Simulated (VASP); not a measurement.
# AlPd (Fm-3m) in VASP: notebook, part 2 of 2

VASP 6.6.1. The steps go on from the part before.

## 4. Relaxation of cell and atoms, PBE

INCAR

```
ALGO     = Normal         # electronic algorithm
EDIFF    = 1E-7           # SCF threshold, eV
EDIFFG   = -0.04          # ionic threshold
ENCUT    = 500            # plane-wave cutoff, eV
GGA      = PE             # functional
GGA_COMPAT= False        
IBRION   = 2              # ionic algorithm
ISIF     = 3              # what is computed and relaxed
ISMEAR   = 0              # smearing method
LASPH    = True           # aspherical terms in the spheres
LCHARG   = False          # write CHGCAR
LREAL    = False          # projectors in reciprocal space
LWAVE    = False          # write WAVECAR
NELM     = 120            # most SCF steps
NELMIN   = 4            
NSW      = 90             # ionic steps
PREC     = Accurate       # precision mode
SIGMA    = 0.1            # smearing width, eV
```

KPOINTS

```
k-points
0
Gamma
  6 6 6
```

POSCAR

```
AlPd
1.0
    0.0000000000      2.4367572000      2.4367572000
    2.4367572000      0.0000000000      2.4367572000
    2.4367572000      2.4367572000      0.0000000000
Al Pd
1 1
Direct
    0.5000000000      0.5000000000      0.5000000000
    0.0000000000      0.0000000000      0.0000000000
```

Potentials or basis: VASP PAW PBE potentials, release 64 (Al, Pd).

Command:

```bash
> cat potpaw_PBE.64/Al/POTCAR potpaw_PBE.64/Pd/POTCAR > POTCAR
> mpirun -np 1 vasp_std > vasp.out
```

OUTCAR:

```text
EDIFF = 1E-7
   EDIFFG = -0.04
   ENCUT = 500
   GGA = PE
   IBRION = 2
   ISIF = 3
   ISMEAR = 0
   LASPH = True
   LREAL = False
   NELM = 120
   NELMIN = 4
   NSW = 90
   PREC = Accurate

 ion  position               nearest neighbor table
   1  0.500  0.500  0.500-   2 2.44   2 2.44   2 2.44   2 2.44   2 2.44   2 2.44
   2  0.000  0.000  0.000-   1 2.44   1 2.44   1 2.44   1 2.44   1 2.44   1 2.44

  LATTYP: Found a face centered cubic cell.
 ALAT       =     4.8735144000

  Lattice vectors:

 A1 = (   0.0000000000,   2.4367572000,   2.4367572000)
 A2 = (   2.4367572000,   0.0000000000,   2.4367572000)
 A3 = (   2.4367572000,   2.4367572000,   0.0000000000)

Analysis of symmetry for initial positions (statically):
=====================================================================
 Subroutine PRICEL returns:
 Original cell was already a primitive cell.

 Routine SETGRP: Setting up the symmetry group for a
 face centered cubic supercell.

 Subroutine GETGRP returns: Found 48 space group operations
 (whereof 48 operations were pure point group operations)
 out of a pool of 48 trial point group operations.

The static configuration has the point symmetry O_h .

Analysis of symmetry for dynamics (positions and initial velocities):
=====================================================================
 Subroutine PRICEL returns:
 Original cell was already a primitive cell.

 Routine SETGRP: Setting up the symmetry group for a
 face centered cubic supercell.

 Subroutine GETGRP returns: Found 48 space group operations
 (whereof 48 operations were pure point group operations)
 out of a pool of 48 trial point group operations.

The dynamic configuration has the point symmetry O_h .

 Subroutine INISYM returns: Found 48 space group operations
 (whereof 48 operations are pure point group operations),
 and found     1 'primitive' translations

----------------------------------------------------------------------------------------

                                     Primitive cell

  volume of cell :      28.9379

  direct lattice vectors                    reciprocal lattice vectors
     0.000000000  2.436757200  2.436757200    -0.205190735  0.205190735  0.205190735
     2.436757200  0.000000000  2.436757200     0.205190735 -0.205190735  0.205190735
     2.436757200  2.436757200  0.000000000     0.205190735  0.205190735 -0.205190735

  length of vectors
     3.446095080  3.446095080  3.446095080     0.355400778  0.355400778  0.355400778

  position of ions in fractional coordinates (direct lattice)
     0.500000000  0.500000000  0.500000000
     0.000000000  0.000000000  0.000000000

  ion indices of the primitive-cell ions
   primitive index   ion index
                 1           1
                 2           2

----------------------------------------------------------------------------------------

 KPOINTS: k-points

Automatic generation of k-mesh.
 Grid dimensions read from file:
 generate k-points for:    6    6    6

 Generating k-lattice:

  Cartesian coordinates                     Fractional coordinates (reciprocal lattice)
    -0.034198456  0.034198456  0.034198456     0.166666667  0.000000000  0.000000000
     0.034198456 -0.034198456  0.034198456     0.000000000  0.166666667  0.000000000
     0.034198456  0.034198456 -0.034198456     0.000000000  0.000000000  0.166666667

  Length of vectors
     0.059233463  0.059233463  0.059233463

  Shift w.r.t. Gamma in fractional coordinates (k-lattice)
     0.000000000  0.000000000  0.000000000

 Subroutine IBZKPT returns following result:
 ===========================================

 Found     16 irreducible k-points:

 Following reciprocal coordinates:
            Coordinates               Weight
  0.000000  0.000000  0.000000      1.000000
  0.166667  0.000000  0.000000      8.000000
  0.333333  0.000000  0.000000      8.000000
  0.500000  0.000000  0.000000      4.000000
  0.166667  0.166667  0.000000      6.000000
  0.333333  0.166667  0.000000     24.000000
[... 8 lines left out ...]
 -0.333333  0.333333  0.166667     24.000000
 -0.333333  0.500000  0.166667     12.000000
   k-points           NKPTS =     16   k-points in BZ     NKDIM =     16   number of bands    NBANDS=     10
   number of dos      NEDOS =    301   number of ions     NIONS =      2
   total plane-waves  NPLWV =  21952
   dimension x,y,z NGX =    28 NGY =   28 NGZ =   28
   dimension x,y,z NGXF=    56 NGYF=   56 NGZF=   56
   ions per type =               1   1
   NGX,Y,Z   is equivalent  to a cutoff of  13.51, 13.51, 13.51 a.u.
   NGXF,Y,Z  is equivalent  to a cutoff of  27.02, 27.02, 27.02 a.u.
 SYSTEM =  unknown system
   PREC   = accura    normal or accurate (medium, high low for compatibility)
   ISTART =      0    job   : 0-new  1-cont  2-samecut
   ICHARG =      2    charge: 1-file 2-atom 10-const
   ISPIN  =      1    spin polarized calculation?
   LNONCOLLINEAR =      F non collinear calculations
   LSORBIT =      F    spin-orbit coupling
   LASPH  =      T    aspherical Exc in radial PAW
   ENCUT  =  500.0 eV  36.75 Ry    6.06 a.u.   6.28  6.28  6.28*2*pi/ulx,y,z
   NELM   =    120;   NELMIN=  4; NELMDL= -5     # of ELM steps
   EDIFF  = 0.1E-06   stopping-criterion for ELM
   LREAL  =      F    real-space projection
   EDIFFG = -.4E-01   stopping-criterion for IOM
   NSW    =     90    number of steps for IOM
   IBRION =      2    ionic relax: 0-MD 1-quasi-New 2-CG
   NFREE  =      1    steps in history (QN), initial steepest desc. (CG)
   ISIF   =      3    stress and relaxation
   ISYM   =      2    0-nonsym 1-usesym 2-fastsym
   POTIM  = 0.5000    time-step for ionic-motion
   TEBEG  =    0.0;   TEEND  =   0.0 temperature during run
   PSTRESS=    0.0 pullay stress
   NELECT =      13.0000    total number of electrons
   NUPDOWN=      -1.0000    fix difference up-down
   EMIN   =  10.00;   EMAX   =-10.00  energy-range for DOS
   EFERMI =   0.00;   METHOD = LEGACY
   ISMEAR =     0;   SIGMA  =   0.10  broadening in eV -4-tet -1-fermi 0-gaus
   EFERMI_NEDOS =   21; number of points for ismear=-14 and -15
   IALGO  =     38    algorithm
   IMIX   =      4    mixing-type and parameters
     AMIX     =   0.40;   BMIX     =  1.00
     AMIX_MAG =   1.60;   BMIX_MAG =  1.00
  volume/ion in A,a.u.               =      14.47        97.64
  Fermi-wavevector in a.u.,A,eV,Ry     =   1.253816  2.369368 21.389089  1.572054
  Thomas-Fermi vector in A             =   2.387650
   LORBIT       =      0    0 simple, 1 ext, 2 COOP (PROOUT), +10 PAW based schemes
   GGA     = PE    functional components
   LHFCALC =     F    Hartree Fock is set to
   AEXX    =    0.0000 exact exchange contribution
   IVDW    =     0    specifies the selected vdW correction
   LEPSILON=     F    determine dielectric tensor
   LRPA    =     F    only Hartree local field effects (RPA)
 conjugate gradient relaxation of ions
 non-spin polarized calculation
 Gauss-broadening in eV      SIGMA  =   0.10
  energy-cutoff  :      500.00
  volume of cell :       28.94
 maximum number of plane-waves:       754
 NGX is ok and might be reduce to    28
   NGX = 13   NGY = 13   NGZ = 13

--------------------------------------- Ionic step        1  -------------------------------------------

 number of electron      13.0000002 magnetization

 Free energy of the ion-electron system (eV)
  ---------------------------------------------------
  ext. energy  EPLUGINS =         0.00000000
  ---------------------------------------------------
  free energy    TOTEN  =        -9.46698046 eV

  energy without entropy =       -9.46029890  energy(sigma->0) =       -9.46363968

 E-fermi :  10.3003     XC(G=0): -11.8937

 val. band max:       10.2765898544   @ k =   0.5000   0.5000   0.0000
 cond. band min:      10.3430707387   @ k =   0.5000   0.3333   0.0000
 fundamental gap:      0.0664808843
 Fermi energy:        10.3002912287

 k-point     1 :       0.0000    0.0000    0.0000
  band No.  band energies     occupation
      1      -0.0195      2.00000
      2       5.9427      2.00000
      3       5.9427      2.00000
      4       5.9427      2.00000
      5       6.0470      2.00000
      6       6.0470      2.00000
      7      16.4638      0.00000
      8      16.4638      0.00000
      9      16.4638      0.00000
     10      20.2122      0.00000
[... 262 lines left out ...]
  energy  without entropy=       -9.5527066289  energy(sigma->0) =       -9.55618233

--------------------------------------- Ionic step        3  -------------------------------------------

 number of electron      13.0000004 magnetization

 Free energy of the ion-electron system (eV)
  ---------------------------------------------------
  ext. energy  EPLUGINS =         0.00000000
  ---------------------------------------------------
  free energy    TOTEN  =        -9.78981015 eV

  energy without entropy =       -9.78433188  energy(sigma->0) =       -9.78707102

 E-fermi :   8.1268     XC(G=0): -11.1168

 val. band max:        7.9676397970   @ k =  -0.3333   0.3333   0.0000
 cond. band min:       8.1901732715   @ k =   0.5000   0.3333   0.0000
 fundamental gap:      0.2225334745
 Fermi energy:         8.1267544270

 k-point     1 :       0.0000    0.0000    0.0000
  band No.  band energies     occupation
      1      -1.0416      2.00000
      2       4.5460      2.00000
      3       4.5460      2.00000
      4       4.5460      2.00000
      5       4.5792      2.00000
      6       4.5792      2.00000
      7      13.5911      0.00000
      8      13.5911      0.00000
      9      13.5911      0.00000
     10      18.0698      0.00000
[... 222 lines left out ...]
  FREE ENERGIE OF THE ION-ELECTRON SYSTEM (eV)
  ---------------------------------------------------
  free  energy   TOTEN  =        -9.7898101518 eV

  energy  without entropy=       -9.7843318811  energy(sigma->0) =       -9.78707102

 reached required accuracy - stopping structural energy minimisation
```

Run time: 17 s. Hardware: 1 thread of Intel Xeon Platinum 8259CL at 2.50GHz (Skylake/Cascade Lake), shared host; peak memory 0.16 GiB.

What came out:

* Free energy: -9.7898 eV
* Relaxed volume: 16.95 Å³/atom
* Relaxed cell: a = 3.633 Å, b = 3.633 Å, c = 3.633 Å, α = 60.00°, β = 60.00°, γ = 60.00°
* Space group after relaxing (to 0.1 Å): Fm-3m (No. 225)
* Energy gained by relaxing: 161.4 meV/atom
* Ionic steps: 3
* Pressure after relaxing: -0.3 GPa
* Band gap on the k mesh: zero (an odd number of electrons rules out a gap without spin polarisation)

Step by step:
```
step  energy change (eV)  largest force (eV/Å)  pressure (GPa)  volume (Å³)
   1              0.0000                0.0000           24.60        28.94
   2             -0.0927                0.0000          -11.65        39.27
   3             -0.3228                0.0000           -0.32        33.89
```

Final structure:
```cif
data_structure
_symmetry_space_group_name_H-M 'P 1'
_symmetry_Int_Tables_number 1
_cell_length_a 3.6325
_cell_length_b 3.6325
_cell_length_c 3.6325
_cell_angle_alpha 60.000
_cell_angle_beta 60.000
_cell_angle_gamma 60.000
_cell_volume 33.89
loop_
_atom_site_label
_atom_site_type_symbol
_atom_site_fract_x
_atom_site_fract_y
_atom_site_fract_z
_atom_site_occupancy
Al1 Al 0.50000 0.50000 0.50000 1
Pd1 Pd 0.00000 0.00000 0.00000 1
```

Levels at points of the mesh, in eV from the Fermi level:
```
           k point  band 4  band 5  band 6  band 7  band 8  band 9
(0.00, 0.00, 0.00)   -3.58   -3.55   -3.55    5.46    5.46    5.46
(0.50, 0.00, 0.00)   -4.18   -2.69   -2.69   -1.23    6.67    6.67
(0.50, 0.50, 0.00)   -2.97   -2.44   -2.44   -0.16    1.48    1.48
```

Caveat: the k points lie up to 0.35 Å⁻¹ apart in the final cell, too coarse for converged energies and pressures of a metal; the volume moved by over 15 % at a fixed basis, so the end points are rough.

## 5. Summary

```tsv
task	cell	gap on the mesh (eV)	pressure (GPa)
single point	a = 3.446 Å, angles 60.0°, 2 atoms	none	24.6
single point	a = 3.627 Å, angles 60.0°, 2 atoms	none	0.2
relaxation of cell and atoms	relaxed from a = 3.446 Å, angles 60.0°, 2 atoms	none	-0.3
```

Alike in all rows: level PBE; potentials or basis VASP PAW PBE potentials, release 64 (Al, Pd); no spin polarisation; k mesh 6 × 6 × 6; cutoff (eV) 500; smearing gaussian 0.1 eV.

Caveats: some runs use coarse meshes; the volume moved by over 15 % at a fixed basis, so the end points are rough (at least some runs).

Absolute energies hang on the potentials; compare differences alone.

The gap in the log of VASP goes by the Fermi energy; the results here count the filled bands.